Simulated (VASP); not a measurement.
# HfRu (Pm-3m) in VASP: a series of runs

Runs on HfRu. Level: PBEsol. Tasks: relaxation of the atoms.

Program: VASP 6.6.1. These are calculated values, not measurements. Logs are shortened: lines on timing, memory, paths and dates and some standing lists are left out, and cuts for length are marked.

**1. The cell of the first run**

Symmetry: Pm-3m, No. 221, cubic system. The conventional cell has a = 2.937 Å, b = 2.937 Å, c = 2.937 Å, α = 90.00°, β = 90.00°, γ = 90.00°. Hf (site symmetry m-3m) has 8 Ru at 2.54 Å and 6 Hf at 2.94 Å within 3.4 Å. Within 3.4 Å of Ru (site symmetry m-3m) lie 8 Hf at 2.54 Å and 6 Ru at 2.94 Å.

**2. Relaxation of the atoms, PBEsol**

INCAR reads:

```
PREC = Accurate
ENCUT = 520
EDIFF = 1E-7
ISMEAR = -1
SIGMA = 0.05
LREAL = F
LASPH = T
NELM = 80
ALGO = Normal
ISIF = 2
LWAVE = F
LCHARG = F
GGA = PS
IBRION = 2
NSW = 50
EDIFFG = -0.01
```

KPOINTS reads:

```
regular mesh
0
Gamma
  11 11 11
```

POSCAR reads:

```
HfRu
1.0
    2.9373754383      0.0000000000      0.0000000000
    0.0000000000      2.9373754383      0.0000000000
    0.0000000000      0.0000000000      2.9373754383
Hf Ru
1 1
Direct
    0.0000000000      0.0000000000      0.0000000000
    0.5000000000      0.5000000000      0.5000000000
```

Potentials or basis: VASP PAW PBE potentials, release 64 (Hf_pv, Ru_pv).

The run is started by

```sh
> cat potpaw_PBE.64/Hf_pv/POTCAR potpaw_PBE.64/Ru_pv/POTCAR > POTCAR
> mpirun -np 1 vasp_std > vasp.out
```

OUTCAR:

```text
PREC = Accurate
   ENCUT = 520
   EDIFF = 1E-7
   ISMEAR = -1
   LREAL = F
   LASPH = T
   NELM = 80
   ISIF = 2
   GGA = PS
   IBRION = 2
   NSW = 50
   EDIFFG = -0.01

 ion  position               nearest neighbor table
   1  0.000  0.000  0.000-   2 2.54   2 2.54   2 2.54   2 2.54   2 2.54   2 2.54   2 2.54   2 2.54

   2  0.500  0.500  0.500-   1 2.54   1 2.54   1 2.54   1 2.54   1 2.54   1 2.54   1 2.54   1 2.54

  LATTYP: Found a simple cubic cell.
 ALAT       =     2.9373754383

  Lattice vectors:

 A1 = (   2.9373754383,   0.0000000000,   0.0000000000)
 A2 = (   0.0000000000,   2.9373754383,   0.0000000000)
 A3 = (   0.0000000000,   0.0000000000,   2.9373754383)

Analysis of symmetry for initial positions (statically):
=====================================================================
 Subroutine PRICEL returns:
 Original cell was already a primitive cell.

 Routine SETGRP: Setting up the symmetry group for a
 simple cubic supercell.

 Subroutine GETGRP returns: Found 48 space group operations
 (whereof 48 operations were pure point group operations)
 out of a pool of 48 trial point group operations.

The static configuration has the point symmetry O_h .

Analysis of symmetry for dynamics (positions and initial velocities):
=====================================================================
 Subroutine PRICEL returns:
 Original cell was already a primitive cell.

 Routine SETGRP: Setting up the symmetry group for a
 simple cubic supercell.

 Subroutine GETGRP returns: Found 48 space group operations
 (whereof 48 operations were pure point group operations)
 out of a pool of 48 trial point group operations.

The dynamic configuration has the point symmetry O_h .

 Subroutine INISYM returns: Found 48 space group operations
 (whereof 48 operations are pure point group operations),
 and found     1 'primitive' translations

----------------------------------------------------------------------------------------

                                     Primitive cell

  volume of cell :      25.3442

  direct lattice vectors                    reciprocal lattice vectors
     2.937375438  0.000000000  0.000000000     0.340439968  0.000000000  0.000000000
     0.000000000  2.937375438  0.000000000     0.000000000  0.340439968  0.000000000
     0.000000000  0.000000000  2.937375438     0.000000000  0.000000000  0.340439968

  length of vectors
     2.937375438  2.937375438  2.937375438     0.340439968  0.340439968  0.340439968

  position of ions in fractional coordinates (direct lattice)
     0.000000000  0.000000000  0.000000000
     0.500000000  0.500000000  0.500000000

  ion indices of the primitive-cell ions
   primitive index   ion index
                 1           1
                 2           2

----------------------------------------------------------------------------------------

 KPOINTS: regular mesh

Automatic generation of k-mesh.
 Grid dimensions read from file:
 generate k-points for:   11   11   11

 Generating k-lattice:

  Cartesian coordinates                     Fractional coordinates (reciprocal lattice)
     0.030949088  0.000000000  0.000000000     0.090909091  0.000000000  0.000000000
     0.000000000  0.030949088  0.000000000     0.000000000  0.090909091  0.000000000
     0.000000000  0.000000000  0.030949088     0.000000000  0.000000000  0.090909091

  Length of vectors
     0.030949088  0.030949088  0.030949088

  Shift w.r.t. Gamma in fractional coordinates (k-lattice)
     0.000000000  0.000000000  0.000000000

 Subroutine IBZKPT returns following result:
 ===========================================

 Found     56 irreducible k-points:

 Following reciprocal coordinates:
            Coordinates               Weight
  0.000000  0.000000  0.000000      1.000000
  0.090909  0.000000  0.000000      6.000000
  0.181818  0.000000  0.000000      6.000000
  0.272727  0.000000  0.000000      6.000000
  0.363636  0.000000  0.000000      6.000000
  0.454545  0.000000  0.000000      6.000000
[... 16 lines left out ...]
  0.181818  0.090909  0.090909     24.000000
  0.272727  0.090909  0.090909     24.000000
 [... further k-points ...]
   k-points           NKPTS =     56   k-points in BZ     NKDIM =     56   number of bands    NBANDS=     16
   number of dos      NEDOS =    301   number of ions     NIONS =      2
   total plane-waves  NPLWV =  13824
   dimension x,y,z NGX =    24 NGY =   24 NGZ =   24
   dimension x,y,z NGXF=    48 NGYF=   48 NGZF=   48
   ions per type =               1   1
   NGX,Y,Z   is equivalent  to a cutoff of  13.58, 13.58, 13.58 a.u.
   NGXF,Y,Z  is equivalent  to a cutoff of  27.17, 27.17, 27.17 a.u.
 SYSTEM =  unknown system
   PREC   = accura    normal or accurate (medium, high low for compatibility)
   ISTART =      0    job   : 0-new  1-cont  2-samecut
   ICHARG =      2    charge: 1-file 2-atom 10-const
   ISPIN  =      1    spin polarized calculation?
   LNONCOLLINEAR =      F non collinear calculations
   LSORBIT =      F    spin-orbit coupling
   LASPH  =      T    aspherical Exc in radial PAW
   ENCUT  =  520.0 eV  38.22 Ry    6.18 a.u.   5.46  5.46  5.46*2*pi/ulx,y,z
   NELM   =     80;   NELMIN=  2; NELMDL= -5     # of ELM steps
   EDIFF  = 0.1E-06   stopping-criterion for ELM
   LREAL  =      F    real-space projection
   EDIFFG = -.1E-01   stopping-criterion for IOM
   NSW    =     50    number of steps for IOM
   IBRION =      2    ionic relax: 0-MD 1-quasi-New 2-CG
   NFREE  =      1    steps in history (QN), initial steepest desc. (CG)
   ISIF   =      2    stress and relaxation
   ISYM   =      2    0-nonsym 1-usesym 2-fastsym
   POTIM  = 0.5000    time-step for ionic-motion
   TEBEG  =    0.0;   TEEND  =   0.0 temperature during run
   PSTRESS=    0.0 pullay stress
   NELECT =      24.0000    total number of electrons
   NUPDOWN=      -1.0000    fix difference up-down
   EMIN   =  10.00;   EMAX   =-10.00  energy-range for DOS
   EFERMI =   0.00;   METHOD = LEGACY
   ISMEAR =    -1;   SIGMA  =   0.05  broadening in eV -4-tet -1-fermi 0-gaus
   EFERMI_NEDOS =   21; number of points for ismear=-14 and -15
   IALGO  =     38    algorithm
   IMIX   =      4    mixing-type and parameters
     AMIX     =   0.40;   BMIX     =  1.00
     AMIX_MAG =   1.60;   BMIX_MAG =  1.00
  volume/ion in A,a.u.               =      12.67        85.52
  Fermi-wavevector in a.u.,A,eV,Ry     =   1.607629  3.037978 35.163855  2.584470
  Thomas-Fermi vector in A             =   2.703627
   LORBIT       =      0    0 simple, 1 ext, 2 COOP (PROOUT), +10 PAW based schemes
   GGA     = PS    functional components
   LHFCALC =     F    Hartree Fock is set to
   AEXX    =    0.0000 exact exchange contribution
   IVDW    =     0    specifies the selected vdW correction
   LEPSILON=     F    determine dielectric tensor
   LRPA    =     F    only Hartree local field effects (RPA)
 conjugate gradient relaxation of ions
 non-spin polarized calculation
  energy-cutoff  :      520.00
  volume of cell :       25.34
 maximum number of plane-waves:       711
 NGX is ok and might be reduce to    24
   NGX = 11   NGY = 11   NGZ = 11

 number of electron      24.0000004 magnetization

 Free energy of the ion-electron system (eV)
  ---------------------------------------------------
  ext. energy  EPLUGINS =         0.00000000
  ---------------------------------------------------
  free energy    TOTEN  =       -20.45165254 eV

  energy without entropy =      -20.44948928  energy(sigma->0) =      -20.45057091

 E-fermi :  12.2971     XC(G=0): -14.4790

 val. band max:       12.2647878015   @ k =   0.2727   0.0000   0.0000
 cond. band min:      12.5026170957   @ k =   0.4545   0.3636   0.0909
 fundamental gap:      0.2378292942
 Fermi energy:        12.2971017689

 k-point     1 :       0.0000    0.0000    0.0000
  band No.  band energies     occupation
      1     -30.8456      2.00000
      2     -30.8456      2.00000
      3     -30.8456      2.00000
      4     -17.5758      2.00000
      5     -17.5758      2.00000
      6     -17.5758      2.00000
[... 8 lines left out ...]
     15      19.9125      0.00000
     16      19.9125      0.00000

 k-point     2 :       0.0909    0.0000    0.0000
  band No.  band energies     occupation
      1     -30.8638      2.00000
      2     -30.8418      2.00000
      3     -30.8418      2.00000
      4     -17.6712      2.00000
      5     -17.5778      2.00000
      6     -17.5778      2.00000
[... 8 lines left out ...]
     15      18.8078      0.00000
     16      18.8078      0.00000

 k-point     3 :       0.1818    0.0000    0.0000
  band No.  band energies     occupation
      1     -30.9121      2.00000
      2     -30.8316      2.00000
      3     -30.8316      2.00000
      4     -17.9199      2.00000
      5     -17.5830      2.00000
      6     -17.5830      2.00000
[... 8 lines left out ...]
     15      17.0822      0.00000
     16      17.0822      0.00000

 k-point     4 :       0.2727    0.0000    0.0000
  band No.  band energies     occupation
      1     -30.9748      2.00000
      2     -30.8181      2.00000
      3     -30.8181      2.00000
      4     -18.2314      2.00000
      5     -17.5901      2.00000
      6     -17.5901      2.00000
[... 8 lines left out ...]
     15      15.5497      0.00000
     16      15.5497      0.00000

 k-point     5 :       0.3636    0.0000    0.0000
  band No.  band energies     occupation
      1     -31.0316      2.00000
      2     -30.8057      2.00000
      3     -30.8057      2.00000
      4     -18.5049      2.00000
      5     -17.5967      2.00000
      6     -17.5967      2.00000
[... 8 lines left out ...]
     15      14.3955      0.00000
     16      15.2340      0.00000

 k-point     6 :       0.4545    0.0000    0.0000
  band No.  band energies     occupation
      1     -31.0651      2.00000
      2     -30.7984      2.00000
      3     -30.7984      2.00000
      4     -18.6623      2.00000
      5     -17.6007      2.00000
      6     -17.6007      2.00000
[... 8 lines left out ...]
     15      13.7564      0.00000
     16      14.6686      0.00000

 k-point     7 :       0.0909    0.0909    0.0000
  band No.  band energies     occupation
      1     -30.8675      2.00000
      2     -30.8536      2.00000
      3     -30.8381      2.00000
      4     -17.6974      2.00000
      5     -17.6435      2.00000
      6     -17.5788      2.00000
[... 8 lines left out ...]
     15      17.8803      0.00000
     16      17.9089      0.00000

 k-point     8 :       0.1818    0.0909    0.0000
  band No.  band energies     occupation
      1     -30.9129      2.00000
      2     -30.8498      2.00000
      3     -30.8282      2.00000
      4     -17.9202      2.00000
      5     -17.6607      2.00000
      6     -17.5815      2.00000
[... 8 lines left out ...]
     15      16.3352      0.00000
     16      16.5347      0.00000

 k-point     9 :       0.2727    0.0909    0.0000
  band No.  band energies     occupation
      1     -30.9766      2.00000
      2     -30.8397      2.00000
      3     -30.8152      2.00000
      4     -18.2196      2.00000
      5     -17.6625      2.00000
      6     -17.5852      2.00000
[... 8 lines left out ...]
     15      15.3850      0.00000
     16      15.5644      0.00000
[... 172 lines left out ...]
 k-point    19 :       0.3636    0.3636    0.0000
  band No.  band energies     occupation
      1     -31.0741      2.00000
      2     -31.0471      2.00000
      3     -30.7785      2.00000
      4     -18.3162      2.00000
      5     -18.2193      2.00000
      6     -17.5135      2.00000
[... 8 lines left out ...]
     15      15.3835      0.00000
     16      17.8540      0.00000

 k-point    20 :       0.4545    0.3636    0.0000
  band No.  band energies     occupation
      1     -31.1069      2.00000
      2     -31.0656      2.00000
      3     -30.7735      2.00000
      4     -18.3844      2.00000
      5     -18.2227      2.00000
      6     -17.4980      2.00000
[... 8 lines left out ...]
     15      15.7832      0.00000
     16      18.8224      0.00000

 k-point    21 :       0.4545    0.4545    0.0000
  band No.  band energies     occupation
      1     -31.1161      2.00000
      2     -31.1123      2.00000
      3     -30.7689      2.00000
      4     -18.3380      2.00000
      5     -18.3247      2.00000
      6     -17.4788      2.00000
[... 8 lines left out ...]
     15      15.6945      0.00000
     16      19.7665      0.00000

 k-point    22 :       0.0909    0.0909    0.0909
  band No.  band energies     occupation
      1     -30.8635      2.00000
      2     -30.8635      2.00000
      3     -30.8452      2.00000
      4     -17.7155      2.00000
      5     -17.6459      2.00000
      6     -17.6459      2.00000
[... 8 lines left out ...]
     15      16.6168      0.00000
     16      18.7587      0.00000

 k-point    23 :       0.1818    0.0909    0.0909
  band No.  band energies     occupation
      1     -30.9121      2.00000
      2     -30.8528      2.00000
      3     -30.8421      2.00000
      4     -17.9175      2.00000
      5     -17.6666      2.00000
      6     -17.6526      2.00000
[... 8 lines left out ...]
     15      15.4377      0.00000
     16      17.0799      0.00000

 k-point    24 :       0.2727    0.0909    0.0909
  band No.  band energies     occupation
      1     -30.9774      2.00000
      2     -30.8386      2.00000
      3     -30.8356      2.00000
      4     -18.2073      2.00000
      5     -17.6614      2.00000
      6     -17.6558      2.00000
[... 8 lines left out ...]
     15      15.4847      0.00000
     16      15.6059      0.00000

 [... further k-points ...]

------------------------ aborting loop because EDIFF is reached ----------------------------------------

  FORCE on cell =-STRESS in cart. coord.  units (eV):
  Direction    XX          YY          ZZ          XY          YZ          ZX
  --------------------------------------------------------------------------------------
  -------------------------------------------------------------------------------------
  Total       15.1403392     15.1403392     15.1403392      0.0000000      0.0000000     -0.0000000
  in kB      957.1231241    957.1231241    957.1231241      0.0000000      0.0000000     -0.0000000
  external PRESSURE =     957.1231241 kB  Pullay stress =       0.0000000 kB

 VOLUME and BASIS-vectors are now :
 -----------------------------------------------------------------------------
  energy-cutoff  :      520.00
  volume of cell :       25.34
      direct lattice vectors                 reciprocal lattice vectors
     2.937375438  0.000000000  0.000000000     0.340439968  0.000000000  0.000000000
     0.000000000  2.937375438  0.000000000     0.000000000  0.340439968  0.000000000
     0.000000000  0.000000000  2.937375438     0.000000000  0.000000000  0.340439968

 POSITION                                       TOTAL-FORCE (eV/Angst)
 -----------------------------------------------------------------------------------
      0.00000      0.00000      0.00000         0.000000      0.000000      0.000000
      1.46869      1.46869      1.46869         0.000000      0.000000      0.000000
 -----------------------------------------------------------------------------------
    total drift:                                0.000000     -0.000000     -0.000000

  FREE ENERGIE OF THE ION-ELECTRON SYSTEM (eV)
  ---------------------------------------------------
  free  energy   TOTEN  =       -20.4516525424 eV

  energy  without entropy=      -20.4494892764  energy(sigma->0) =      -20.45057091

 reached required accuracy - stopping structural energy minimisation
```

It took 13 s on 1 thread of Intel Xeon Platinum 8488C (Sapphire Rapids), shared host; peak memory 0.15 GiB.

Results:

| Property | Result |
| --- | --- |
| Free energy | -20.4517 eV |
| Pressure after relaxing | 95.7 GPa |
| Band gap on the k mesh | zero (bands 12 and 13 overlap by 2.28 eV) |

Final structure:
```cif
data_structure
_symmetry_space_group_name_H-M 'P 1'
_symmetry_Int_Tables_number 1
_cell_length_a 2.9374
_cell_length_b 2.9374
_cell_length_c 2.9374
_cell_angle_alpha 90.000
_cell_angle_beta 90.000
_cell_angle_gamma 90.000
_cell_volume 25.34
loop_
_atom_site_label
_atom_site_type_symbol
_atom_site_fract_x
_atom_site_fract_y
_atom_site_fract_z
_atom_site_occupancy
Hf1 Hf 0.00000 0.00000 0.00000 1
Ru1 Ru 0.50000 0.50000 0.50000 1
```

Caveat: the relaxation stopped at its first step, so nothing moved; the PAW data sets were made with another functional, which shifts forces and pressure a little; spin-orbit coupling is left out, which moves the levels of the heavy elements.

**3. Relaxation of the atoms, PBEsol**

This run uses another cell than the first one, of 16.90 Å³/atom.

INCAR reads:

```
  PREC = Accurate
  ENCUT = 520
  EDIFF = 1E-6
  ISMEAR = -1
  SIGMA = 0.05
  LREAL = F
  LASPH = T
  NELM = 80
  ALGO = Normal
  ISIF = 2
  LWAVE = F
  LCHARG = F
  GGA = PS
  IBRION = 2
  NSW = 50
  EDIFFG = -0.01
```

KPOINTS is that of step 2.

POSCAR reads:

```
HfRu
1.0
    3.2330000000      0.0000000000      0.0000000000
    0.0000000000      3.2330000000      0.0000000000
    0.0000000000      0.0000000000      3.2330000000
Hf Ru
1 1
Direct
    0.0000000000      0.0000000000      0.0000000000
    0.5000000000      0.5000000000      0.5000000000
```

Potentials or basis: VASP PAW PBE potentials, release 64 (Hf_pv, Ru_pv).

The run is started by

```sh
> cat potpaw_PBE.64/Hf_pv/POTCAR potpaw_PBE.64/Ru_pv/POTCAR > POTCAR
> mpirun -np 1 vasp_std > vasp.out
```

Wall time 19 s (1 thread of Intel Xeon Platinum 8488C (Sapphire Rapids), shared host); peak memory 0.16 GiB.

The run converged. Its results:

```
Free energy             : -22.2359 eV
Pressure after relaxing : -5.5 GPa
Band gap on the k mesh  : zero (bands 12 and 13 overlap by 1.24 eV)
```

Final structure:
```cif
data_structure
_symmetry_space_group_name_H-M 'P 1'
_symmetry_Int_Tables_number 1
_cell_length_a 3.2330
_cell_length_b 3.2330
_cell_length_c 3.2330
_cell_angle_alpha 90.000
_cell_angle_beta 90.000
_cell_angle_gamma 90.000
_cell_volume 33.79
loop_
_atom_site_label
_atom_site_type_symbol
_atom_site_fract_x
_atom_site_fract_y
_atom_site_fract_z
_atom_site_occupancy
Hf1 Hf 0.00000 0.00000 0.00000 1
Ru1 Ru 0.50000 0.50000 0.50000 1
```

Levels at points of the mesh, in eV from the Fermi level:
| k point | band 10 | band 11 | band 12 | band 13 | band 14 | band 15 |
| --- | --- | --- | --- | --- | --- | --- |
| (0.00, 0.00, 0.00) | -1.54 | -1.54 | -1.54 | 2.17 | 2.17 | 5.75 |

Caveat: the relaxation stopped at its first step, so nothing moved; the PAW data sets were made with another functional, which shifts forces and pressure a little; spin-orbit coupling is left out, which moves the levels of the heavy elements.
